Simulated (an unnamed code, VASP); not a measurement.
**Cross-check of ThTe between VASP and the unnamed code**

Wanted: the spread between two codes on one cell, functional and k mesh. The cell is taken from a series of runs on this material, whose earlier steps may have relaxed, scaled, displaced or heated it; both programs get it as it stands.

Method: plane waves, with VASP 6.6.1 beside it; PBEsol, in the unnamed code.

### Step 1. Starting point

The structure is cubic, space group Pm-3m (No. 221). The conventional cell has a = 3.824 Å, b = 3.824 Å, c = 3.824 Å, α = 90.00°, β = 90.00°, γ = 90.00°. Th has 8 Te at 3.31 Å nearest. Nearest to Te lie 8 Th at 3.31 Å. Farther neighbours and most contacts between anions are not listed.

### Step 2. The unnamed code: relaxation of cell and atoms, PBEsol

The unnamed code runs on its default PAW (the set named soft_2) files.

The relaxed volume is the usual yardstick between codes: in a stiff, nearly cubic crystal its relative difference is about their pressure difference at one cell divided by the bulk modulus.

input.yaml reads:

```yaml
crystal:
  lattice:
    - [3.824, 0.0, 0.0]
    - [0.0, 3.824, 0.0]
    - [0.0, 0.0, 3.824]
  atoms:
    - { symbol: Th, position: [0.0, 0.0, 0.0] }
    - { symbol: Te, position: [0.5, 0.5, 0.5] }
kpoints:
  mp_grid: { grid: [9, 9, 9] }
scf:
  occupations: { method: fermi_dirac, width: 0.05 }
hamiltonian:
  xc: pbesol
  pseudopotentials: { kind: paw }
relax:
  f_tol: 0.01
  max_steps: 60
  cell: { stress_tol: 0.02 }
output:
  forces: true
  stress: true
  write_density: true
  write_potential: true
  elf: true
  volumetric_format: npy
```

The run is started by

```console
$ dft run input.yaml --threads 2 --pin off --max-ram 4096MiB --backend cpu --events-out ev --progress --plain --runs-dir out
```

Numbers of over 12 decimals in the logs are rounded to 6 here.

Log:

```text
Engine: dft, aarch64-unknown-linux-gnu
Pseudopotentials: kind: paw
Pseudopotential: Th, paw, valence charge 12, recommended cutoff 420 eV (normal), Th.paw
Pseudopotential: Te, paw, valence charge 16, recommended cutoff 420 eV (normal), Te.paw
Functional definition: PBEsol
  exchange = pbesol_x
  correlation = pbesol_c
Crystal: 2 atoms, lattice volume = 55.918 Å³
Basis set: ecut = 420 eV, 1045 PW (Γ), exchange–correlation on 54×54×54 points (8 copies of the dense FFT grid, shifted against one another)
Bands: 18, of which v1, the nominal top of the filled ones, is band 14 counted from 1 (13 counted from 0)
Symmetry: 48 space group operations
Space group: Pm-3m (ITA 221), of the structure as read, at distance tolerance 3.8e-5 Å
k-points: 35 of 729
Non-local potential: Th, projectors of the file, l = 0: 3, l = 1: 2, l = 2: 2, l = 3: 3
Non-local potential: Te, projectors of the file, l = 0: 2, l = 1: 2, l = 2: 2, l = 3: 2
PAW form: soft (Blöchl's): semilocal exchange-correlation on the pseudo side does not see the compensation charge
PAW frozen core: Th, regenerated for the run's functional, and the local potential with it (the file was generated under x = pbe(κ = 0.804, μ = 0.219515), c = pbe(β = 0.066725))
PAW frozen core: Te, regenerated for the run's functional, and the local potential with it (the file was generated under x = pbe(κ = 0.804, μ = 0.219515), c = pbe(β = 0.066725))
PAW one-centre angular grid: Th, 590 points (default); XC on 64 Gauss nodes
PAW one-centre angular grid: Te, 590 points (default); XC on 64 Gauss nodes
Initial density: superposition of atomic densities (neutral atoms: chi_scale 0, normalization atom), corrected by the library's trained network
Initial wavefunctions: pseudopotential atomic-orbital guess
Functional: x = pbesol(κ = 0.804, μ = 0.123457), c = pbesol(β = 0.046)
SCF iter   1: F=—  HF=-19959.946884 eV  |F-HF|=—  |Δ(HF+E_count)|=         —  Δρ=5.45e-3  dr2=1.55e-2  ethr=1.77e-3  ⟨swp⟩=5.5  Hψ=2911  notcnv=0
preconditioner: auto → Kerker (q_TF=auto, 2.431 Å⁻¹)  [metal: Δε(μ)=0.031 eV  Ē_g=11.016 eV  σ=0.050 eV  W_gap=0.15  n_scr=18 (ndim 8)  ℏωp=19.9 eV  f_vac=0.000  D(μ)=1.56/eV (n_scr^D=6)]
SCF iter   2: F=—  HF=-19959.943098 eV  |F-HF|=—  |Δ(HF+E_count)|=   3.79e-3  Δρ=3.30e-3  dr2=5.90e-3  ethr=5.54e-5  ⟨swp⟩=2.5  Hψ=1365  notcnv=0  defer=1
SCF iter   3: F=—  HF=-19959.941585 eV  |F-HF|=—  |Δ(HF+E_count)|=   1.51e-3  Δρ=4.82e-4  dr2=1.57e-4  ethr=2.11e-5  ⟨swp⟩=2.5  Hψ=1160  notcnv=0  defer=1
SCF iter   4: F=—  HF=-19959.941563 eV  |F-HF|=—  |Δ(HF+E_count)|=   2.14e-5  Δρ=1.38e-4  dr2=7.36e-6  ethr=5.61e-7  ⟨swp⟩=2.0  Hψ=1089  notcnv=0  defer=1
SCF iter   5: F=—  HF=-19959.941567 eV  |F-HF|=—  |Δ(HF+E_count)|=   3.25e-6  Δρ=3.78e-5  dr2=6.01e-7  ethr=2.63e-8  ⟨swp⟩=2.0  Hψ=1105  notcnv=0  defer=1
SCF iter   6: F=-19959.941567 eV  HF=-19959.941567 eV  |F-HF|=1.31e-8  |Δ(HF+E_count)|=   9.81e-8  Δρ=1.26e-5  dr2=7.36e-8  ethr=3.57e-10  ⟨swp⟩=9.7  Hψ=4379  notcnv=0
SCF 1 converged in 6 iterations: F = -19959.941567 eV  dr2 = 7.36e-8
  greatest PAW one-centre occupation: 0.998 electrons in one spin orbital (limit 2), on the Te atom at site 1 (counted from 0), in its partial waves of l = 2
relax step   1: F+E_penalty+E_count = -19959.94156656 eV  Δ(F+E_penalty+E_count) = +0.000e0 eV  max|allowed force component| = 9.624e-29 eV/Å  Δτ_max = 0.0000 Å  P = -1.674 GPa  Ω = 55.918 Å³  (6 SCF iters, dr2 threshold 1.00e-7 eV, accepted)
[...]
relax step   2: F+E_penalty+E_count = -19959.93983630 eV  Δ(F+E_penalty+E_count) = +1.730e-3 eV  max|allowed force component| = 1.150e-30 eV/Å  Δτ_max = 0.0000 Å  P = +2.114 GPa  Ω = 53.729 Å³  energy of the carried Pulay correction = +3.579e-4 eV  (5 SCF iters, dr2 threshold 2.00e-7 eV, rejected (line search))
[...]
relax step   3: F+E_penalty+E_count = -19959.94716404 eV  Δ(F+E_penalty+E_count) = -5.597e-3 eV  max|allowed force component| = 2.634e-30 eV/Å  Δτ_max = 0.0000 Å  P = -0.062 GPa  Ω = 54.929 Å³  energy of the carried Pulay correction = +1.599e-4 eV  (8 SCF iters, accepted)
[...]
relax step   4: F+E_penalty+E_count = -19959.94717692 eV  Δ(F+E_penalty+E_count) = -1.288e-5 eV  max|allowed force component| = 1.446e-29 eV/Å  Δτ_max = 0.0000 Å  P = -0.001 GPa  Ω = 54.893 Å³  energy of the carried Pulay correction = +1.658e-4 eV  (4 SCF iters, dr2 threshold 9.66e-9 eV, accepted)
[...]
relax step   5: F+E_penalty+E_count = -19959.94699821 eV  Δ(F+E_penalty+E_count) = +1.787e-4 eV  max|allowed force component| = 1.788e-29 eV/Å  Δτ_max = 0.0000 Å  P = +0.000 GPa  Ω = 54.893 Å³  stress off target by 3.67e-4 GPa  SCF on the basis re-selected at this cell (its energy is not comparable with the rows above)  (5 SCF iters)
basis re-selected at this cell: Δ(F+E_penalty+E_count) = +1.787e-4 eV, ΔP = +0.001 GPa vs the last step (what re-selecting the basis moved, of the pressure what is left beyond the Pulay correction that the steps carried, after the strain that the cell walked since its last selection, with what the two solves' SCF thresholds leave and, on support functions, any second-order correction that the steps lacked; it is no m [...]
SCF converged after 5 iterations
Free energy (F): -19959.946998 eV
Harris-Foulkes:  -19959.946998 eV  (|F-HF|=1.46e-11)
Internal energy: -19959.935395 eV  (E = F + TS)
E sigma→0 (E₀):  -19959.941197 eV
Entropy (-TS):   -0.011603 eV (-5.801 meV/atom)
Fermi energy:    15.917280 eV
--- Per-component energies (eV) ---
  E_band       = -166.776186
  E_kinetic    = 409.338274
  E_local      = -1320.706683  (includes V_loc(G=0)·N_el)
  E_nonlocal   = -148.205357
  E_hartree    = 803.469719
  E_xc         = -511.644798
  E_vxc        = -285.205449  (∫ρ·V_xc dr)
  E_paw        = -16459.277804  (= ΣΔE_a)
  E_vpaw       = -428.936255  (= ΣTr[D̂ρ^β])
  E_aug_tail   = -0.000162  (compensation charges beyond the density's cutoff)
  E_ewald      = -2733.420727
  E_core_change = 0.512144  (= ΣΔE_core)
  E_smearing   = -0.011603  (= −TS)
  E_closure    = -0.000000  (closes the sum)
  Σ components = -19959.946998   (vs F -19959.946998, Δ=0.00e0)
--- Forces (eV/Å), atoms counted from 1 ---
  atom   1  Th     0.00000000    -0.00000000     0.00000000
  atom   2  Te    -0.00000000    -0.00000000     0.00000000
  max |Σ_I F_I| component: 4.00e-29 eV/Å
--- Stress (GPa, compression-positive) ---
        0.000367       0.000000       0.000000
        0.000000       0.000367      -0.000000
        0.000000      -0.000000       0.000367
  P = ⅓ Tr σ = 0.0004 GPa (0.004 kbar)
--- Band table (eV; the first three rows and the last of 35) ---
  k-point 0: bands = [... 10 lower, 13.7490, 13.7490, 13.9388, 13.9388, 13.9388, 17.2958, 17.2958, 17.2958]
  k-point 1: bands = [... 10 lower, 12.7960, 13.8235, 13.8235, 13.8269, 14.5003, 17.2055, 17.2757, 17.2757]
  k-point 2: bands = [... 10 lower, 11.4014, 13.5312, 13.5312, 14.0509, 15.4239, 16.9420, 17.2611, 17.2611]
  k-point 34: bands = [... 10 lower, 10.0148, 10.0148, 10.2461, 17.3502, 17.3924, 17.3924, 18.0241, 18.0422]
--- Relaxed structure (4 steps of the walk, 3 accepted, 1 SCFs on fresh bases) ---
  F+E_penalty+E_count = -19959.94699821 eV   max|allowed force component| = 1.788e-29 eV/Å   (the final SCF, on the basis selected at the relaxed cell)
  cell:  # Å, volume = 54.8935 Å³
    - [3.800496, 0, 0]
    - [0, 3.800496, 0]
    - [0, 0.0, 3.800496]
  atoms:
    - { symbol: Th, position: [0, 0, 0] }
    - { symbol: Te, position: [0.500000, 0.500000, 0.500000] }
```

The job ended after 11 s (2 threads of Arm Neoverse N1, shared host; peak memory 0.37 GiB).

### Step 3. VASP: relaxation of cell and atoms, PBEsol

The same cell, functional, mesh and smearing now go to VASP, with its own data sets.

Lines of VASP's logs that name or quote its potential files are left out.

INCAR reads:

```
PREC = Accurate
ENCUT = 600
EDIFF = 1E-7
ISMEAR = -1
SIGMA = 0.05
LREAL = False
LASPH = True
NELM = 80
ALGO = Normal
ISIF = 3
LWAVE = False
LCHARG = False
GGA = PS
IBRION = 2
NSW = 80
EDIFFG = -0.01
```

POSCAR reads:

```
ThTe
1.0
    3.8240000000      0.0000000000      0.0000000000
    0.0000000000      3.8240000000      0.0000000000
    0.0000000000      0.0000000000      3.8240000000
Th Te
1 1
Direct
    0.0000000000      0.0000000000      0.0000000000
    0.5000000000      0.5000000000      0.5000000000
```

KPOINTS reads:

```
Automatic mesh
0
Gamma
  9 9 9
```

Potentials, in the order of the species: Th and Te (PBE family, release 64).

The run is started by

```console
$ mpirun -np 1 vasp_std > vasp.out
```

Log:

```text
[banner, memory and clock lines left out]
POSCAR found type information on POSCAR ThTe
 POSCAR found :  2 types and       2 ions
|                                                                             |
|                                                                             |
|     You enforced a specific xc type in the INCAR file but a different       |
|     [... a line on the potential file left out ...]
|     I HOPE YOU KNOW WHAT YOU ARE DOING!                                     |
|                                                                             |

 LDA part: xc-table for (Slater+PW92), standard interpolation
 POSCAR, INCAR and KPOINTS ok, starting setup
 FFT: planning ... GRIDC
 FFT: planning ... GRID_SOFT
 FFT: planning ... GRID
 WAVECAR not read
 entering main loop
N       E                     dE             d eps       ncg     rms          rms(c)
DAV:   1     0.162491289115E+03    0.16249E+03   -0.85730E+03   910   0.144E+03
DAV:   2     0.403743105629E+01   -0.15845E+03   -0.15539E+03  1166   0.280E+02
DAV:   3    -0.138862960389E+02   -0.17924E+02   -0.17506E+02  1258   0.928E+01
DAV:   4    -0.147352937647E+02   -0.84900E+00   -0.84205E+00  1623   0.223E+01
DAV:   5    -0.147498207914E+02   -0.14527E-01   -0.14525E-01  1244   0.244E+00    0.246E+01
DAV:   6    -0.140615268409E+02    0.68829E+00   -0.16210E+00  1291   0.837E+00    0.177E+01
DAV:   7    -0.139977027065E+02    0.63824E-01   -0.17153E+00  1507   0.880E+00    0.455E+00
DAV:   8    -0.139652687121E+02    0.32434E-01   -0.69176E-01  1456   0.550E+00    0.566E-01
DAV:   9    -0.139534599877E+02    0.11809E-01   -0.13599E-01  1395   0.238E+00    0.398E-01
DAV:  10    -0.139523706996E+02    0.10893E-02   -0.61017E-03  1400   0.627E-01    0.296E-01
DAV:  11    -0.139523533113E+02    0.17388E-04   -0.21899E-04  1476   0.110E-01    0.781E-02
DAV:  12    -0.139523140848E+02    0.39227E-04   -0.48988E-04  1486   0.141E-01    0.413E-02
DAV:  13    -0.139523114359E+02    0.26488E-05   -0.34561E-05  1425   0.465E-02    0.587E-03
DAV:  14    -0.139523116785E+02   -0.24256E-06   -0.43288E-06  1498   0.148E-02    0.292E-02
DAV:  15    -0.139523115028E+02    0.17573E-06   -0.12794E-06  1379   0.919E-03    0.543E-03
DAV:  16    -0.139523114882E+02    0.14604E-07   -0.11555E-07   960   0.270E-03
   1 F= -.13952311E+02 E0= -.13946370E+02  d E =-.139523E+02
       N       E                     dE             d eps       ncg     rms          rms(c)
DAV:   1    -0.140741367476E+02   -0.12183E+00   -0.31310E+00  1100   0.128E+01    0.193E+00
DAV:   2    -0.139793047772E+02    0.94832E-01   -0.34930E-01  1294   0.489E+00    0.123E+00
DAV:   3    -0.139477585287E+02    0.31546E-01   -0.13121E-01  1629   0.236E+00    0.119E+00
DAV:   4    -0.139486004029E+02   -0.84187E-03   -0.90265E-03  1267   0.593E-01    0.607E-01
DAV:   5    -0.139489158225E+02   -0.31542E-03   -0.64554E-03  1645   0.398E-01    0.124E-01
DAV:   6    -0.139489388550E+02   -0.23032E-04   -0.32618E-04  1183   0.120E-01    0.863E-02
DAV:   7    -0.139489772503E+02   -0.38395E-04   -0.56269E-05  1246   0.663E-02    0.141E-02
DAV:   8    -0.139489754332E+02    0.18171E-05   -0.20669E-05  1442   0.297E-02    0.165E-02
DAV:   9    -0.139489753053E+02    0.12787E-06   -0.13595E-06  1440   0.844E-03    0.795E-03
DAV:  10    -0.139489752108E+02    0.94597E-07   -0.97401E-08   920   0.259E-03
   2 F= -.13948975E+02 E0= -.13943008E+02  d E =0.333628E-02
       N       E                     dE             d eps       ncg     rms          rms(c)
DAV:   1    -0.139980406805E+02   -0.49065E-01   -0.10002E+00  1130   0.709E+00    0.111E+00
DAV:   2    -0.139653604032E+02    0.32680E-01   -0.14489E-01  1396   0.304E+00    0.762E-01
DAV:   3    -0.139564061424E+02    0.89543E-02   -0.34969E-02  1623   0.117E+00    0.649E-01
DAV:   4    -0.139565741339E+02   -0.16799E-03   -0.28844E-03  1257   0.285E-01    0.309E-01
DAV:   5    -0.139567220329E+02   -0.14790E-03   -0.20757E-03  1648   0.215E-01    0.688E-02
DAV:   6    -0.139567263665E+02   -0.43336E-05   -0.98891E-05  1206   0.652E-02    0.444E-02
DAV:   7    -0.139567344705E+02   -0.81040E-05   -0.15676E-05  1191   0.364E-02    0.129E-02
DAV:   8    -0.139567341527E+02    0.31775E-06   -0.70560E-06  1502   0.190E-02    0.951E-03
DAV:   9    -0.139567342439E+02   -0.91194E-07   -0.35227E-07  1146   0.453E-03
   3 F= -.13956734E+02 E0= -.13950784E+02  d E =-.442276E-02
[... lines that VASP prints between these steps are left out, but for these:]
 reached required accuracy - stopping structural energy minimisation
```

Parts of OUTCAR (step 3):

```text
 ion  position               nearest neighbor table
   1  0.000  0.000  0.000-   2 3.31   2 3.31   2 3.31   2 3.31   2 3.31   2 3.31   2 3.31   2 3.31

   2  0.500  0.500  0.500-   1 3.31   1 3.31   1 3.31   1 3.31   1 3.31   1 3.31   1 3.31   1 3.31

----------------------------------------------------------------------------------------

  volume of cell :      55.9183

  direct lattice vectors                    reciprocal lattice vectors
     3.824000000  0.000000000  0.000000000     0.261506276  0.000000000  0.000000000
     0.000000000  3.824000000  0.000000000     0.000000000  0.261506276  0.000000000
     0.000000000  0.000000000  3.824000000     0.000000000  0.000000000  0.261506276

 Following reciprocal coordinates:
            Coordinates               Weight
  0.000000  0.000000  0.000000      1.000000
  0.111111  0.000000  0.000000      6.000000
  0.222222  0.000000  0.000000      6.000000
  0.333333  0.000000  0.000000      6.000000
  0.444444  0.000000  0.000000      6.000000
  0.111111  0.111111  0.000000     12.000000
  0.222222  0.111111  0.000000     24.000000
  0.333333  0.111111  0.000000     24.000000
  0.444444  0.111111  0.000000     24.000000
  0.222222  0.222222  0.000000     12.000000
  0.333333  0.222222  0.000000     24.000000
  0.444444  0.222222  0.000000     24.000000
  0.333333  0.333333  0.000000     12.000000
  0.444444  0.333333  0.000000     24.000000
  0.444444  0.444444  0.000000     12.000000
  0.111111  0.111111  0.111111      8.000000
  0.222222  0.111111  0.111111     24.000000
  0.333333  0.111111  0.111111     24.000000
  0.444444  0.111111  0.111111     24.000000
  0.222222  0.222222  0.111111     24.000000
  0.333333  0.222222  0.111111     48.000000
  0.444444  0.222222  0.111111     48.000000
  0.333333  0.333333  0.111111     24.000000
  0.444444  0.333333  0.111111     48.000000
 [... further k-points ...]
   k-points           NKPTS =     35   k-points in BZ     NKDIM =     35   number of bands    NBANDS=     13
[...]
2      -8.7041      2.00000
      3      -8.5441      2.00000
      4      -8.1316      2.00000
      5      -2.6605      2.00000
      6       4.7037      2.00000
      7       6.0647      2.00000
      8       7.0889      2.00000
      9       8.5774      2.00000
     10       9.6932      0.06059
     11      10.1633      0.00001
     12      10.7543      0.00000
     13      11.1216      0.00000

 k-point    11 :       0.3333    0.2222    0.0000
  band No.  band energies     occupation
      1     -30.5243      2.00000
      2      -8.9571      2.00000
      3      -8.5338      2.00000
      4      -8.0970      2.00000
      5      -2.3880      2.00000
      6       4.1480      2.00000
      7       5.9413      2.00000
      8       7.0115      2.00000
      9       8.7983      2.00000
     10      10.1193      0.00001
     11      10.3111      0.00000
     12      10.7167      0.00000
     13      11.0856      0.00000

 k-point    12 :       0.4444    0.2222    0.0000
  band No.  band energies     occupation
      1     -30.5159      2.00000
      2      -9.1420      2.00000
      3      -8.4904      2.00000
      4      -8.0742      2.00000
      5      -2.2189      2.00000
      6       3.7782      2.00000
      7       5.8839      2.00000
      8       6.9412      2.00000
      9       8.7933      2.00000
     10      10.3643      0.00000
     11      10.7022      0.00000
     12      10.8052      0.00000
     13      10.9483      0.00000

 k-point    13 :       0.3333    0.3333    0.0000
  band No.  band energies     occupation
      1     -30.5116      2.00000
      2      -8.9003      2.00000
      3      -8.7904      2.00000
      4      -8.0668      2.00000
      5      -2.3861      2.00000
      6       4.3992      2.00000
      7       5.6630      2.00000
      8       7.1825      2.00000
      9       8.7815      2.00000
     10      10.2098      0.00000
     11      10.5285      0.00000
     12      10.5388      0.00000
     13      11.0286      0.00000

 [... further k-points ...]

------------------------ aborting loop because EDIFF is reached ----------------------------------------

  FORCE on cell =-STRESS in cart. coord.  units (eV):
  Direction    XX          YY          ZZ          XY          YZ          ZX
  --------------------------------------------------------------------------------------
  augment   -57.73751   -57.73751   -57.73751    -0.00000     0.00000     0.00000
  -------------------------------------------------------------------------------------
  Total       -0.0012519     -0.0012519     -0.0012519     -0.0000000     -0.0000000     -0.0000000
  in kB       -0.0364691     -0.0364691     -0.0364691     -0.0000000     -0.0000000     -0.0000000
  external PRESSURE =      -0.0364691 kB  Pullay stress =       0.0000000 kB

 VOLUME and BASIS-vectors are now :
 -----------------------------------------------------------------------------
  energy-cutoff  :      600.00
  volume of cell :       55.00
      direct lattice vectors                 reciprocal lattice vectors
     3.802936935  0.000000000  0.000000000     0.262954663  0.000000000  0.000000000
    -0.000000000  3.802936935  0.000000000    -0.000000000  0.262954663  0.000000000
    -0.000000000 -0.000000000  3.802936935    -0.000000000 -0.000000000  0.262954663

 POSITION                                       TOTAL-FORCE (eV/Angst)
 -----------------------------------------------------------------------------------
      0.00000      0.00000      0.00000         0.000000     -0.000000      0.000000
      1.90147      1.90147      1.90147        -0.000000      0.000000      0.000000
 -----------------------------------------------------------------------------------
    total drift:                                0.000000      0.000000     -0.000000

  FREE ENERGIE OF THE ION-ELECTRON SYSTEM (eV)
  ---------------------------------------------------
  free  energy   TOTEN  =       -13.9567342439 eV

  energy  without entropy=      -13.9448345399  energy(sigma->0) =      -13.95078439

 reached required accuracy - stopping structural energy minimisation

[... 11 further parts left out ...]
```

### Step 4. Differences

Known differences besides the potentials themselves: the data sets hold 28 valence electrons in the unnamed code (on its default PAW (the set named soft_2) files) and 18 in VASP; the cutoff is 420 eV in the unnamed code and 600 eV in VASP; the unnamed code makes its cores anew for this functional, VASP keeps those of its PBE data sets; the unnamed code adds a Pulay correction to the stress that steers its cell, VASP none. Total energies have different zeros and are not compared.

Compared:

| quantity | unnamed code | VASP | difference |
| --- | --- | --- | --- |
| volume (Å³) | 54.89 | 55.00 | -0.19 % |
| edge a after relaxation, in the typed setting (Å) | 3.800 | 3.803 | -0.06 % |

### Step 5. What came out

| Quantity | Value |
| --- | --- |
| difference in volume (relaxation of cell and atoms, PBEsol) | -0.19 % |

In words: The difference in volume is -0.19 % (relaxation of cell and atoms, PBEsol), within the 1.2 % picked in this series as the mark of a large difference, as far as the stopping tolerances let one tell. The data sets hold unlike numbers of valence electrons (28 in the unnamed code and 18 in VASP), so part of the differences may come from the potentials. How closely two codes agree says nothing of how well the functional describes the real material.

[Lines on the potential files, build, host, timing and source positions are cut from VASP's logs without a mark.]

[Logs are printed without paths, hosts, clocks, repeated set-up lines and the standing remarks that a program may print on its own settings, such as how far it seeks lower states.]

[Hosts, paths, dates, database ids (printed as entryN), source tags and the programs' standing remarks are cut or masked in the printed files.]

[VASP runs that did not converge can be left out without a line of their own.]
